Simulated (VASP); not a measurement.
# Rb2PdC2 (P-3m1) in VASP: a series of runs, part 2 of 2

VASP 6.6.1. Earlier steps stand in the parts before.

## Step 3: Single point, r2SCAN

This run uses another cell than the first one, of 26.46 Å³/atom, 1.006 times its volume.

File POSCAR:

```
Rb2PdC2
1.0
    5.3845583747      0.0000000000      0.0000000000
   -2.6922791873      4.6631643406      0.0000000000
    0.0000000000      0.0000000000      5.2694992571
Rb Pd C
2 1 2
Direct
    0.3333333333      0.6666666667      0.2835129489
    0.6666666667      0.3333333333      0.7164870511
    0.0000000000      0.0000000000      0.0000000000
    0.0000000000      0.0000000000      0.3802217236
    0.0000000000      0.0000000000      0.6197782764
```

File INCAR.step1:

```
SYSTEM = Rb2PdC2
  PREC = Accurate
  ENCUT = 520
  ISMEAR = 0
  SIGMA = 0.02
  LREAL = .False.
  LASPH = .True.
  NELM = 60
  NBANDS = 26
  GGA = PE
  ALGO = Normal
  EDIFF = 1E-4
  LWAVE = .True.
  LCHARG = .False.
```

File INCAR.step2:

```
SYSTEM = Rb2PdC2
  PREC = Accurate
  ENCUT = 520
  EDIFF = 1E-6
  ISMEAR = 0
  SIGMA = 0.02
  LREAL = .False.
  LASPH = .True.
  NELM = 60
  ALGO = Normal
  ISIF = 2
  LWAVE = .False.
  LCHARG = .True.
  METAGGA = R2SCAN
  LMIXTAU = .True.
  LELF = .True.
  LVHAR = .True.
  NBANDS = 26
  ISTART = 1
```

File KPOINTS:

```
Automatic mesh
0
Gamma
  6 6 6
  0 0 0
```

Potentials or basis: VASP PAW PBE potentials, release 64 (Rb_sv, Pd, C).

Run with:

```
> cat potpaw_PBE.64/Rb_sv/POTCAR potpaw_PBE.64/Pd/POTCAR potpaw_PBE.64/C/POTCAR > POTCAR
> cp INCAR.step1 INCAR
> mpirun -np 1 vasp_std > vasp.out
> cp INCAR.step2 INCAR
> mpirun -np 1 vasp_std > vasp.out
```

OUTCAR:

```text
SYSTEM = Rb2PdC2
   PREC = Accurate
   ENCUT = 520
   EDIFF = 1E-6
   ISMEAR = 0
   LREAL = .False.
   LASPH = .True.
   NELM = 60
   ISIF = 2
   METAGGA = R2SCAN
   ISTART = 1

 ion  position               nearest neighbor table
   1  0.333  0.667  0.284-   4 3.15   4 3.15   4 3.15   3 3.45   3 3.45   3 3.45   5 3.58   5 3.58
                             5 3.58   2 3.86   2 3.86   2 3.86   2 4.31   2 4.31   2 4.31
   2  0.667  0.333  0.716-   5 3.15   5 3.15   5 3.15   3 3.45   3 3.45   3 3.45   4 3.58   4 3.58
                             4 3.58   1 3.86   1 3.86   1 3.86   1 4.31   1 4.31   1 4.31
   3  0.000  0.000  0.000-   4 2.00   5 2.00   1 3.45   2 3.45   1 3.45   2 3.45   2 3.45   1 3.45

   4  0.000  0.000  0.380-   5 1.26   3 2.00   1 3.15   1 3.15   1 3.15   2 3.58   2 3.58   2 3.58

   5  0.000  0.000  0.620-   4 1.26   3 2.00   2 3.15   2 3.15   2 3.15   1 3.58   1 3.58   1 3.58

  LATTYP: Found a hexagonal cell.
 ALAT       =     5.3845583747
 C/A-ratio  =     0.9786316519

  Lattice vectors:

 A1 = (   5.3845583747,   0.0000000000,   0.0000000000)
 A2 = (  -2.6922791873,   4.6631643406,   0.0000000000)
 A3 = (   0.0000000000,   0.0000000000,   5.2694992571)

Analysis of symmetry for initial positions (statically):
=====================================================================
 Subroutine PRICEL returns:
 Original cell was already a primitive cell.

 Routine SETGRP: Setting up the symmetry group for a
 hexagonal supercell.

 Subroutine GETGRP returns: Found 12 space group operations
 (whereof 12 operations were pure point group operations)
 out of a pool of 24 trial point group operations.

The static configuration has the point symmetry D_3d.

Analysis of symmetry for dynamics (positions and initial velocities):
=====================================================================
 Subroutine PRICEL returns:
 Original cell was already a primitive cell.

 Routine SETGRP: Setting up the symmetry group for a
 hexagonal supercell.

 Subroutine GETGRP returns: Found 12 space group operations
 (whereof 12 operations were pure point group operations)
 out of a pool of 24 trial point group operations.

The dynamic configuration has the point symmetry D_3d.

 Subroutine INISYM returns: Found 12 space group operations
 (whereof 12 operations are pure point group operations),
 and found     1 'primitive' translations

----------------------------------------------------------------------------------------

                                     Primitive cell

  volume of cell :     132.3123

  direct lattice vectors                    reciprocal lattice vectors
     5.384558375  0.000000000  0.000000000     0.185716252  0.107223328  0.000000000
    -2.692279187  4.663164341  0.000000000     0.000000000  0.214446656  0.000000000
     0.000000000  0.000000000  5.269499257     0.000000000  0.000000000  0.189771352

  length of vectors
     5.384558375  5.384558375  5.269499257     0.214446656  0.214446656  0.189771352

  position of ions in fractional coordinates (direct lattice)
     0.333333333  0.666666667  0.283512949
     0.666666667  0.333333333  0.716487051
     0.000000000  0.000000000  0.000000000
     0.000000000  0.000000000  0.380221724
     0.000000000  0.000000000  0.619778276

  ion indices of the primitive-cell ions
   primitive index   ion index
[... 34 lines left out ...]
  0.000000  0.000000  0.000000      1.000000
  0.166667 -0.000000  0.000000      6.000000
  0.333333  0.000000  0.000000      6.000000
  0.500000  0.000000  0.000000      3.000000
  0.166667  0.166667  0.000000      6.000000
  0.333333  0.166667  0.000000     12.000000
[... 16 lines left out ...]
  0.500000  0.000000  0.333333      6.000000
  0.166667  0.166667  0.333333     12.000000
 [... further k-points ...]
   k-points           NKPTS =     34   k-points in BZ     NKDIM =     34   number of bands    NBANDS=     26
   number of dos      NEDOS =    301   number of ions     NIONS =      5
   total plane-waves  NPLWV =  64000
   dimension x,y,z NGX =    40 NGY =   40 NGZ =   40
   dimension x,y,z NGXF=    80 NGYF=   80 NGZF=   80
   ions per type =               2   1   2
   NGX,Y,Z   is equivalent  to a cutoff of  12.35, 12.35, 12.62 a.u.
   NGXF,Y,Z  is equivalent  to a cutoff of  24.70, 24.70, 25.24 a.u.
 SYSTEM =  Rb2PdC2
   PREC   = accura    normal or accurate (medium, high low for compatibility)
   ISTART =      1    job   : 0-new  1-cont  2-samecut
   ICHARG =      0    charge: 1-file 2-atom 10-const
   ISPIN  =      1    spin polarized calculation?
   LNONCOLLINEAR =      F non collinear calculations
   LSORBIT =      F    spin-orbit coupling
   LASPH  =      T    aspherical Exc in radial PAW
   ENCUT  =  520.0 eV  38.22 Ry    6.18 a.u.  10.01 10.01  9.80*2*pi/ulx,y,z
   NELM   =     60;   NELMIN=  2; NELMDL=  0     # of ELM steps
   EDIFF  = 0.1E-05   stopping-criterion for ELM
   LREAL  =      F    real-space projection
   EDIFFG = 0.1E-04   stopping-criterion for IOM
   NSW    =      0    number of steps for IOM
   IBRION =     -1    ionic relax: 0-MD 1-quasi-New 2-CG
   NFREE  =      0    steps in history (QN), initial steepest desc. (CG)
   ISIF   =      2    stress and relaxation
   ISYM   =      2    0-nonsym 1-usesym 2-fastsym
   POTIM  = 0.5000    time-step for ionic-motion
   TEBEG  =    0.0;   TEEND  =   0.0 temperature during run
   PSTRESS=    0.0 pullay stress
   NELECT =      36.0000    total number of electrons
   NUPDOWN=      -1.0000    fix difference up-down
   EMIN   =  10.00;   EMAX   =-10.00  energy-range for DOS
   EFERMI =   0.00;   METHOD = LEGACY
   ISMEAR =     0;   SIGMA  =   0.02  broadening in eV -4-tet -1-fermi 0-gaus
   EFERMI_NEDOS =   21; number of points for ismear=-14 and -15
   IALGO  =     38    algorithm
   IMIX   =      4    mixing-type and parameters
     AMIX     =   0.40;   BMIX     =  1.00
     AMIX_MAG =   1.60;   BMIX_MAG =  1.00
  volume/ion in A,a.u.               =      26.46       178.58
  Fermi-wavevector in a.u.,A,eV,Ry     =   1.060821  2.004662 15.311208  1.125342
  Thomas-Fermi vector in A             =   2.196216
   LORBIT       =      0    0 simple, 1 ext, 2 COOP (PROOUT), +10 PAW based schemes
   METAGGA = R2SCAN    functional components
   LHFCALC =     F    Hartree Fock is set to
   AEXX    =    0.0000 exact exchange contribution
   IVDW    =     0    specifies the selected vdW correction
   LEPSILON=     F    determine dielectric tensor
   LRPA    =     F    only Hartree local field effects (RPA)
 non-spin polarized calculation
 Gauss-broadening in eV      SIGMA  =   0.02
  energy-cutoff  :      520.00
  volume of cell :      132.31
 maximum number of plane-waves:      3588
   NGX = 21   NGY = 21   NGZ = 19

 number of electron      36.0000004 magnetization

 Free energy of the ion-electron system (eV)
  ---------------------------------------------------
  ext. energy  EPLUGINS =         0.00000000
  ---------------------------------------------------
  free energy    TOTEN  =       -70.90425665 eV

  energy without entropy =      -70.90425665  energy(sigma->0) =      -70.90425665

 E-fermi :   1.4219     XC(G=0):  -8.5824

 val. band max:        1.2408998238   @ k =   0.5000   0.0000   0.5000
 cond. band min:       2.9434442458   @ k =   0.5000   0.0000   0.5000
 fundamental gap:      1.7025444220
 Fermi energy:         1.4219406734

 k-point     1 :       0.0000    0.0000    0.0000
  band No.  band energies     occupation
      1     -26.7262      2.00000
      2     -26.6458      2.00000
      3     -12.7701      2.00000
      4     -10.5052      2.00000
      5     -10.3656      2.00000
      6     -10.3656      2.00000
[... 685 lines left out ...]
     25       7.4944      0.00000
     26       7.9216      0.00000

 [... further k-points ...]

------------------------ aborting loop because EDIFF is reached ----------------------------------------

  FORCE on cell =-STRESS in cart. coord.  units (eV):
  Direction    XX          YY          ZZ          XY          YZ          ZX
  --------------------------------------------------------------------------------------
  -------------------------------------------------------------------------------------
  Total        0.0377033      0.0377033      0.0894427      0.0000000      0.0000000      0.0000000
  in kB        0.4565520      0.4565520      1.0830675      0.0000000      0.0000000      0.0000000
  external PRESSURE =       0.6653905 kB  Pullay stress =       0.0000000 kB

 VOLUME and BASIS-vectors are now :
 -----------------------------------------------------------------------------
  energy-cutoff  :      520.00
  volume of cell :      132.31
      direct lattice vectors                 reciprocal lattice vectors
     5.384558375  0.000000000  0.000000000     0.185716252  0.107223328  0.000000000
    -2.692279187  4.663164341  0.000000000     0.000000000  0.214446656  0.000000000
     0.000000000  0.000000000  5.269499257     0.000000000  0.000000000  0.189771352

 POSITION                                       TOTAL-FORCE (eV/Angst)
 -----------------------------------------------------------------------------------
     -0.00000      3.10878      1.49397         0.000000      0.000000      0.002160
      2.69228      1.55439      3.77553        -0.000000     -0.000000     -0.002160
      0.00000      0.00000      0.00000         0.000000     -0.000000      0.000000
      0.00000      0.00000      2.00358        -0.000000      0.000000     -0.192849
      0.00000      0.00000      3.26592         0.000000      0.000000      0.192849
 -----------------------------------------------------------------------------------
    total drift:                                0.000000     -0.000000      0.000000

  FREE ENERGIE OF THE ION-ELECTRON SYSTEM (eV)
  ---------------------------------------------------
  free  energy   TOTEN  =       -70.9042566519 eV

  energy  without entropy=      -70.9042566519  energy(sigma->0) =      -70.90425665
```

It took 11 min on 1 thread of Oxide Virtual Turin-like, shared host; peak memory 0.29 GiB.

What came out:

| Property | Result |
| --- | --- |
| Free energy | -70.9043 eV |
| Pressure | 0.1 GPa |
| Largest force | 0.193 eV/Å |
| Band gap on the k mesh | 1.70 eV, direct |

Forces in eV/Å, atoms in the order of the input:
```
Rb   0.000  0.000  0.002
Rb   0.000  0.000 -0.002
Pd   0.000  0.000  0.000
C    0.000  0.000 -0.193
C    0.000  0.000  0.193
```

Levels at points of the mesh, in eV from the valence-band top:
```
           k point  band 16  band 17  band 18  band 19  band 20  band 21
(0.00, 0.00, 0.00)    -1.38    -1.20    -1.20     3.88     3.95     5.32
(0.50, 0.00, 0.00)    -1.28    -1.17    -0.55     2.49     3.38     4.54
(0.00, 0.00, 0.50)    -1.21    -0.01    -0.01     2.52     2.52     4.01
(0.50, 0.00, 0.50)    -0.85    -0.01     0.00     1.70     2.94     4.85
```

Caveat: the PAW data sets were made with another functional, which shifts forces and pressure a little.
